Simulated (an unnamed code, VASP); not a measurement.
**BeSe: VASP beside the unnamed code**

One calculation is typed for both programs; each brings its own data sets. How far apart do they land? The cell is taken from a series of runs on this material, whose earlier steps may have relaxed, scaled, displaced or heated it; both programs get it as it stands.

Method: plane waves, with VASP 6.6.1 beside it; PBE with D3(BJ), in the unnamed code.

**1. The starting structure**

Symmetry: F-43m, No. 216, cubic system. Conventional cell: a = 5.070 Å, b = 5.070 Å, c = 5.070 Å, α = 90.00°, β = 90.00°, γ = 90.00°. Nearest to Be lie 4 Se at 2.20 Å. Nearest to Se lie 4 Be at 2.20 Å. Farther neighbours and most contacts between anions are not listed.

**2. The unnamed code: relaxation of cell and atoms, PBE with D3(BJ)**

The unnamed code runs on its default PAW (the set named soft_2) files.

The relaxed volume is the usual yardstick between codes: in a stiff, nearly cubic crystal its relative difference is about their pressure difference at one cell divided by the bulk modulus.

input.yaml

```yaml
crystal:
  lattice:
    - [0.0, 2.535, 2.535]
    - [2.535, 0.0, 2.535]
    - [2.535, 2.535, 0.0]
  atoms:
    - { symbol: Be, position: [0.0, 0.0, 0.0] }
    - { symbol: Se, position: [0.25, 0.25, 0.25] }
kpoints:
  mp_grid: { grid: [8, 8, 8] }
hamiltonian:
  xc: pbe
  dispersion: d3bj
scf:
  occupations: { method: gaussian, width: 0.02 }
output:
  forces: true
  stress: true
  eigenvalues: true
relax:
  adjacent_minimum: "off"
  f_tol: 0.005
  max_steps: 60
  cell: { stress_tol: 0.03 }
```

Run with:

```bash
> dft run input.yaml --threads 4 --pin off --max-ram 8192MiB --backend cpu --events-out ev --progress --plain --runs-dir out
```

Numbers of over 12 decimals in the logs are rounded to 6 here.

The program printed:

```text
Engine: dft, aarch64-unknown-linux-gnu
Pseudopotentials: kind: paw
Pseudopotential: Be, paw, valence charge 2, recommended cutoff 420 eV (normal), Be.paw
Pseudopotential: Se, paw, valence charge 16, recommended cutoff 420 eV (normal), Se.paw
Functional definition: PBE
  parameter kappa = 0.804
  parameter beta = 0.066725
  exchange = pbe_x(kappa = kappa, mu = beta*pi^2/3)
  correlation = pbe_c(beta = beta)
Crystal: 2 atoms, lattice volume = 32.581 Å³
Basis set: ecut = 420 eV, 609 PW (Γ), exchange–correlation on 48×48×48 points (8 copies of the dense FFT grid, shifted against one another)
Bands: 13, of which v1, the nominal top of the filled ones, is band 9 counted from 1 (8 counted from 0)
Symmetry: 24 space group operations
Space group: F-43m (ITA 216), of the structure as read, at distance tolerance 3.2e-5 Å
k-points: 29 of 512 (time reversal used)
Non-local potential: Be, projectors of the file, l = 0: 2, l = 1: 2, l = 2: 1
Non-local potential: Se, projectors of the file, l = 0: 2, l = 1: 2, l = 2: 3, l = 3: 1
PAW form: soft (Blöchl's): semilocal exchange-correlation on the pseudo side does not see the compensation charge
PAW one-centre angular grid: Be, 110 points (default); XC on 64 Gauss nodes
PAW one-centre angular grid: Se, 590 points (default); XC on 64 Gauss nodes
Initial density: superposition of atomic densities (neutral atoms: chi_scale 0, normalization atom), corrected by the library's trained network
Initial wavefunctions: pseudopotential atomic-orbital guess
Functional: x = pbe(κ = 0.804, μ = 0.219515), c = pbe(β = 0.066725)
SCF iter   1: F=—  HF=-5564.064389 eV  |F-HF|=—  |Δ(HF+E_count)|=         —  Δρ=5.20e-4  dr2=6.28e-5  ethr=1.77e-3  ⟨swp⟩=6.4  Hψ=2350  notcnv=0
preconditioner: auto → none  [insulator: Δε(μ)=2.533 eV  Ē_g=12.417 eV  σ=0.020 eV  W_gap=1.00  n_scr=8 (ndim 8)  ℏωp=18.4 eV  f_vac=0.008  D(μ)=0.00/eV (n_scr^D=0)  ε∞_Penn≈3.2]
SCF iter   2: F=—  HF=-5564.064380 eV  |F-HF|=—  |Δ(HF+E_count)|=   8.31e-6  Δρ=3.91e-4  dr2=5.70e-5  ethr=3.49e-7  ⟨swp⟩=2.0  Hψ=897  notcnv=0
SCF iter   3: F=—  HF=-5564.064378 eV  |F-HF|=—  |Δ(HF+E_count)|=   2.61e-6  Δρ=1.27e-4  dr2=1.86e-6  ethr=3.16e-7  ⟨swp⟩=2.9  Hψ=635  notcnv=0
SCF iter   4: F=—  HF=-5564.064387 eV  |F-HF|=—  |Δ(HF+E_count)|=   9.78e-6  Δρ=5.59e-5  dr2=9.92e-7  ethr=1.03e-8  ⟨swp⟩=2.0  Hψ=498  notcnv=0
iter 5 did not close the SCF: its close was put off for the readings that it lacked (scf_convergence_deferred on its scf_iter line)
SCF iter   5: F=-5564.064388 eV  HF=-5564.064388 eV  |F-HF|=7.67e-8  |Δ(HF+E_count)|=   3.61e-7  Δρ=1.40e-5  dr2=7.98e-8  ethr=5.51e-9  ⟨swp⟩=2.8  Hψ=610  notcnv=0
SCF iter   6: F=-5564.064388 eV  HF=-5564.064388 eV  |F-HF|=5.65e-9  |Δ(HF+E_count)|=   1.68e-8  Δρ=3.59e-6  dr2=5.98e-9  ethr=4.44e-10  ⟨swp⟩=2.2  Hψ=1338  notcnv=0
SCF 1 converged in 6 iterations: F = -5564.064388 eV  dr2 = 5.98e-9
  greatest PAW one-centre occupation: 1.000 electrons in one spin orbital (limit 2), on the Se atom at site 1 (counted from 0), in its partial waves of l = 2
relax step   1: F+E_penalty+E_count = -5564.06438772 eV  Δ(F+E_penalty+E_count) = +0.000e0 eV  max|allowed force component| = 1.712e-16 eV/Å  Δτ_max = 0.0000 Å  P = +1.953 GPa  Ω = 32.581 Å³  (6 SCF iters, dr2 threshold 1.00e-7 eV, accepted)
[...]
relax step   2: F+E_penalty+E_count = -5564.06860225 eV  Δ(F+E_penalty+E_count) = -4.215e-3 eV  max|allowed force component| = 9.078e-17 eV/Å  Δτ_max = 0.0000 Å  P = +0.444 GPa  Ω = 33.156 Å³  energy of the carried Pulay correction = -4.987e-5 eV  (5 SCF iters, dr2 threshold 2.00e-7 eV, accepted)
[...]
relax step   3: F+E_penalty+E_count = -5564.06883454 eV  Δ(F+E_penalty+E_count) = -2.323e-4 eV  max|allowed force component| = 7.618e-17 eV/Å  Δτ_max = 0.0000 Å  P = +0.014 GPa  Ω = 33.329 Å³  energy of the carried Pulay correction = -6.472e-5 eV  (3 SCF iters, dr2 threshold 2.00e-7 eV, accepted)
[...]
relax step   4: F+E_penalty+E_count = -5564.06890480 eV  Δ(F+E_penalty+E_count) = -7.026e-5 eV  max|allowed force component| = 5.363e-17 eV/Å  Δτ_max = 0.0000 Å  P = +0.016 GPa  Ω = 33.329 Å³  stress off target by 1.63e-2 GPa  SCF on the basis re-selected at this cell (its energy is not comparable with the rows above)  (6 SCF iters)
basis re-selected at this cell: Δ(F+E_penalty+E_count) = -7.026e-5 eV, ΔP = +0.002 GPa vs the last step (what re-selecting the basis moved, of the pressure what is left beyond the Pulay correction that the steps carried, after the strain that the cell walked since its last selection, with what the two solves' SCF thresholds leave and, on support functions, any second-order correction that the steps lacked; it is no measure of the basis error at this ecutwfc). The dense FFT grid was sized anew with the basis: this SCF ran on 25×25×25 points, the steps before it on 24×24×24, so part of this shift can come from that change (see relax.cell in the input reference). [rest of the remark cut]
SCF converged after 6 iterations
Free energy (F): -5564.068905 eV
Harris-Foulkes:  -5564.068905 eV  (|F-HF|=2.82e-11)
Internal energy: -5564.068905 eV  (E = F + TS)
E sigma→0 (E₀):  -5564.068905 eV
Fermi energy:    8.543879 eV
--- Per-component energies (eV) ---
  E_band       = -379.376977
  E_kinetic    = 139.961275
  E_local      = -2502.212455  (includes V_loc(G=0)·N_el)
  E_nonlocal   = -591.909845
  E_hartree    = 1237.885223
  E_xc         = -124.428394
  E_vxc        = -119.641105  (∫ρ·V_xc dr)
  E_paw        = -1970.318133  (= ΣΔE_a)
  E_vpaw       = 218.655242  (= ΣTr[D̂ρ^β])
  E_aug_tail   = -0.000557  (compensation charges beyond the density's cutoff)
  E_ewald      = -1752.400742
  E_disp       = -0.645277  (pairwise vdW)
  E_smearing   = -0.000000  (= −TS)
  E_closure    = 0.000000  (closes the sum)
  Σ components = -5564.068905   (vs F -5564.068905, Δ=0.00e0)
--- Forces (eV/Å), atoms counted from 1 ---
  atom   1  Be     0.00000000    -0.00000000    -0.00000000
  atom   2  Se    -0.00000000    -0.00000000    -0.00000000
  max |Σ_I F_I| component: 1.15e-16 eV/Å
--- Stress (GPa, compression-positive) ---
        0.016254      -0.000000       0.000000
       -0.000000       0.016254       0.000000
        0.000000       0.000000       0.016254
  P = ⅓ Tr σ = 0.0163 GPa (0.163 kbar)
--- Band table (eV; the first three rows and the last of 29) ---
  k-point 0: bands = [... 5 lower, -6.6866, 7.2501, 7.2501, 7.2501, 11.7721, 12.2693, 12.2693, 12.2693]
  k-point 1: bands = [... 5 lower, -6.5285, 5.9137, 7.0321, 7.0321, 11.9017, 12.6282, 12.6282, 13.5055]
  k-point 2: bands = [... 5 lower, -6.0972, 3.7789, 6.6057, 6.6057, 11.8066, 13.1848, 13.1848, 15.7357]
  k-point 28: bands = [... 5 lower, -4.7761, 2.7604, 3.3379, 3.8605, 13.4240, 14.4592, 14.6413, 15.4002]
--- Relaxed structure (3 steps of the walk, 3 accepted, 1 SCFs on fresh bases) ---
  F+E_penalty+E_count = -5564.06890480 eV   max|allowed force component| = 5.363e-17 eV/Å   (the final SCF, on the basis selected at the relaxed cell)
  cell:  # Å, volume = 33.3292 Å³
    - [0, 2.554260, 2.554260]
    - [2.554260, 0, 2.554260]
    - [2.554260, 2.554260, 0]
  atoms:
    - { symbol: Be, position: [0, 0, 0] }
    - { symbol: Se, position: [0.25, 0.25, 0.25] }
```

Wall time 1.7 s (4 threads of Arm Neoverse V2, shared host); peak memory 0.32 GiB.

**3. VASP: relaxation of cell and atoms, PBE with D3(BJ)**

The same cell, functional, mesh and smearing now go to VASP, with its own data sets.

Lines of VASP's logs that name or quote its potential files are left out.

INCAR

```
  ALGO = Normal
  EDIFF = 1E-6
  EDIFFG = -0.005
  ENCUT = 600
  GGA = PE
  IBRION = 2
  ISIF = 3
  ISMEAR = 0
  IVDW = 12
  LASPH = T
  LCHARG = F
  LREAL = F
  LWAVE = F
  NELM = 60
  NSW = 80
  PREC = Accurate
  SIGMA = 0.02
```

POSCAR

```
BeSe
1.0
    0.0000000000      2.5350000000      2.5350000000
    2.5350000000      0.0000000000      2.5350000000
    2.5350000000      2.5350000000      0.0000000000
Be Se
1 1
Direct
    0.0000000000      0.0000000000      0.0000000000
    0.2500000000      0.2500000000      0.2500000000
```

KPOINTS

```
k-points
0
Gamma
  8 8 8
```

PAW data sets: Be and Se (PBE family, release 64).

Run with:

```bash
> mpirun -np 1 vasp_std > vasp.out
```

The program printed:

```text
[banner, memory and clock lines left out]
POSCAR found type information on POSCAR BeSe
 POSCAR found :  2 types and       2 ions
 LDA part: xc-table for (Slater+PW92), standard interpolation
 POSCAR, INCAR and KPOINTS ok, starting setup
 FFT: planning ... GRIDC
 FFT: planning ... GRID_SOFT
 FFT: planning ... GRID
 WAVECAR not read
 entering main loop
N       E                     dE             d eps       ncg     rms          rms(c)
DAV:   1     0.245544680795E+02    0.24554E+02   -0.38701E+03   464   0.921E+02
DAV:   2    -0.810243098377E+01   -0.32657E+02   -0.31433E+02   640   0.127E+02
DAV:   3    -0.896680112948E+01   -0.86437E+00   -0.86437E+00   616   0.262E+01
DAV:   4    -0.896874360073E+01   -0.19425E-02   -0.19425E-02   704   0.138E+00
DAV:   5    -0.896874469527E+01   -0.10945E-05   -0.10945E-05   608   0.258E-02    0.359E+00
DAV:   6    -0.886212851934E+01    0.10662E+00   -0.71166E-02   560   0.179E+00    0.223E+00
DAV:   7    -0.882154938688E+01    0.40579E-01   -0.12312E-01   648   0.232E+00    0.268E-01
DAV:   8    -0.882265085560E+01   -0.11015E-02   -0.23779E-03   504   0.418E-01    0.300E-02
DAV:   9    -0.882272245553E+01   -0.71600E-04   -0.53407E-05   648   0.623E-02    0.250E-02
DAV:  10    -0.882274045951E+01   -0.18004E-04   -0.24198E-05   496   0.411E-02    0.303E-03
DAV:  11    -0.882274078333E+01   -0.32382E-06   -0.55173E-07   640   0.602E-03
   1 F= -.94834750E+01 E0= -.94834750E+01  d E =-.948347E+01
       N       E                     dE             d eps       ncg     rms          rms(c)
DAV:   1    -0.887443193768E+01   -0.51691E-01   -0.52671E-01   488   0.451E+00    0.864E-01
DAV:   2    -0.885340439496E+01    0.21028E-01   -0.48849E-02   504   0.126E+00    0.308E-01
DAV:   3    -0.885003895188E+01    0.33654E-02   -0.16412E-02   560   0.707E-01    0.160E-01
DAV:   4    -0.884990667923E+01    0.13227E-03   -0.30342E-04   528   0.129E-01    0.850E-02
DAV:   5    -0.884987399020E+01    0.32689E-04   -0.99874E-05   560   0.687E-02    0.316E-02
DAV:   6    -0.884987462035E+01   -0.63015E-06   -0.13608E-06   512   0.105E-02
   2 F= -.94886989E+01 E0= -.94886989E+01  d E =-.522398E-02
       N       E                     dE             d eps       ncg     rms          rms(c)
DAV:   1    -0.884678098114E+01    0.30930E-02   -0.23174E-02   488   0.960E-01    0.186E-01
DAV:   2    -0.884585490838E+01    0.92607E-03   -0.21432E-03   504   0.262E-01    0.649E-02
DAV:   3    -0.884570949828E+01    0.14541E-03   -0.71744E-04   536   0.148E-01    0.366E-02
DAV:   4    -0.884570511179E+01    0.43865E-05   -0.13323E-05   528   0.272E-02    0.191E-02
DAV:   5    -0.884570466081E+01    0.45097E-06   -0.46210E-06   528   0.148E-02
   3 F= -.94890665E+01 E0= -.94890665E+01  d E =-.559151E-02
[... lines that VASP prints between these steps are left out, but for these:]
 reached required accuracy - stopping structural energy minimisation
```

OUTCAR, selected parts (step 3):

```text
 ion  position               nearest neighbor table
   1  0.000  0.000  0.000-   2 2.20   2 2.20   2 2.20   2 2.20
   2  0.250  0.250  0.250-   1 2.20   1 2.20   1 2.20   1 2.20

----------------------------------------------------------------------------------------

  volume of cell :      32.5810

  direct lattice vectors                    reciprocal lattice vectors
     0.000000000  2.535000000  2.535000000    -0.197238659  0.197238659  0.197238659
     2.535000000  0.000000000  2.535000000     0.197238659 -0.197238659  0.197238659
     2.535000000  2.535000000  0.000000000     0.197238659  0.197238659 -0.197238659

 Following reciprocal coordinates:
            Coordinates               Weight
  0.000000  0.000000  0.000000      1.000000
  0.125000  0.000000  0.000000      8.000000
  0.250000  0.000000  0.000000      8.000000
  0.375000  0.000000  0.000000      8.000000
  0.500000  0.000000  0.000000      4.000000
  0.125000  0.125000  0.000000      6.000000
  0.250000  0.125000  0.000000     24.000000
  0.375000  0.125000  0.000000     24.000000
  0.500000  0.125000  0.000000     24.000000
 -0.375000  0.125000  0.000000     24.000000
 -0.250000  0.125000  0.000000     24.000000
 -0.125000  0.125000  0.000000     12.000000
  0.250000  0.250000  0.000000      6.000000
  0.375000  0.250000  0.000000     24.000000
  0.500000  0.250000  0.000000     24.000000
 -0.375000  0.250000  0.000000     24.000000
 -0.250000  0.250000  0.000000     12.000000
  0.375000  0.375000  0.000000      6.000000
  0.500000  0.375000  0.000000     24.000000
[...]
3       2.8903      2.00000
      4       2.8903      2.00000
      5       8.0736      0.00000
      6       9.4515      0.00000
      7       9.4515      0.00000
      8      11.9956      0.00000

 k-point     4 :       0.3750    0.0000    0.0000
  band No.  band energies     occupation
      1      -9.2638      2.00000
      2      -1.6235      2.00000
      3       2.5522      2.00000
      4       2.5522      2.00000
      5       7.9709      0.00000
      6       9.5575      0.00000
      7       9.5575      0.00000
      8      13.3818      0.00000

 k-point     5 :       0.5000    0.0000    0.0000
  band No.  band energies     occupation
      1      -8.9942      2.00000
      2      -2.2930      2.00000
      3       2.4294      2.00000
      4       2.4294      2.00000
      5       7.9301      0.00000
      6       9.5031      0.00000
      7       9.5031      0.00000
      8      13.5902      0.00000

 k-point     6 :       0.1250    0.1250    0.0000
  band No.  band energies     occupation
      1     -10.1751      2.00000
      2       2.4071      2.00000
      3       2.9023      2.00000
      4       2.9023      2.00000
      5       8.0157      0.00000
      6       9.3809      0.00000
      7       9.5247      0.00000
      8       9.5247      0.00000

 [... further k-points ...]

------------------------ aborting loop because EDIFF is reached ----------------------------------------

 Edisp (eV)   -0.64336

 E8    (eV) :    -0.2515

  FORCE on cell =-STRESS in cart. coord.  units (eV):
  Direction    XX          YY          ZZ          XY          YZ          ZX
  --------------------------------------------------------------------------------------
  augment    -4.33250    -4.33250    -4.33250    -0.00000    -0.00000    -0.00000
  -------------------------------------------------------------------------------------
  Total       0.00479     0.00479     0.00479     0.00000     0.00000     0.00000
  in kB       0.22949     0.22949     0.22949     0.00000     0.00000     0.00000
  external pressure =        0.23 kB  Pullay stress =        0.00 kB

 VOLUME and BASIS-vectors are now :
 -----------------------------------------------------------------------------
  energy-cutoff  :      600.00
  volume of cell :       33.42
      direct lattice vectors                 reciprocal lattice vectors
    -0.000000000  2.556489428  2.556489428    -0.195580703  0.195580703  0.195580703
     2.556489428 -0.000000000  2.556489428     0.195580703 -0.195580703  0.195580703
     2.556489428  2.556489428 -0.000000000     0.195580703  0.195580703 -0.195580703

 POSITION                                       TOTAL-FORCE (eV/Angst)
 -----------------------------------------------------------------------------------
      0.00000      0.00000      0.00000         0.000000      0.000000      0.000000
      1.27824      1.27824      1.27824        -0.000000     -0.000000     -0.000000
 -----------------------------------------------------------------------------------
    total drift:                                0.000000      0.000000      0.000000

  FREE ENERGIE OF THE ION-ELECTRON SYSTEM (eV)
  ---------------------------------------------------
  free  energy   TOTEN  =        -9.4890664782 eV

  energy  without entropy=       -9.4890664782  energy(sigma->0) =       -9.48906648

 reached required accuracy - stopping structural energy minimisation

[... 18 further parts left out ...]
```

**4. Comparison**

Known differences besides the potentials themselves: the data sets hold 18 valence electrons in the unnamed code (on its default PAW (the set named soft_2) files) and 8 in VASP; the cutoff is 420 eV in the unnamed code and 600 eV in VASP; the unnamed code adds a Pulay correction to the stress that steers its cell, VASP none. Total energies have different zeros and are not compared.

The two programs side by side:

| quantity | unnamed code | VASP | difference |
| --- | --- | --- | --- |
| volume (Å³) | 33.33 | 33.42 | -0.26 % |
| edge a after relaxation, in the typed setting (Å) | 3.612 | 3.615 | -0.09 % |

**5. Outcome**

```json
{
 "difference in volume (relaxation of cell and atoms, PBE with D3(BJ))": "-0.26 %"
}
```

**Reading.** The difference in volume is -0.26 % (relaxation of cell and atoms, PBE with D3(BJ)), within the 1.2 % picked in this series as the mark of a large difference, as far as the stopping tolerances let one tell. The data sets hold unlike numbers of valence electrons (18 in the unnamed code and 8 in VASP), so part of the differences may come from the potentials. Such differences can come from data sets, numerical settings and the points named under the comparisons, not from the functional's error against experiment.

[Lines on the potential files, build, host, timing and source positions are cut from VASP's logs without a mark.]

[Logs are printed without paths, hosts, clocks, repeated set-up lines and the standing remarks that a program may print on its own settings, such as how far it seeks lower states.]

[Hosts, paths, dates, database ids (printed as entryN), source tags and the programs' standing remarks are cut or masked in the printed files.]

[VASP runs that did not converge can be left out without a line of their own.]
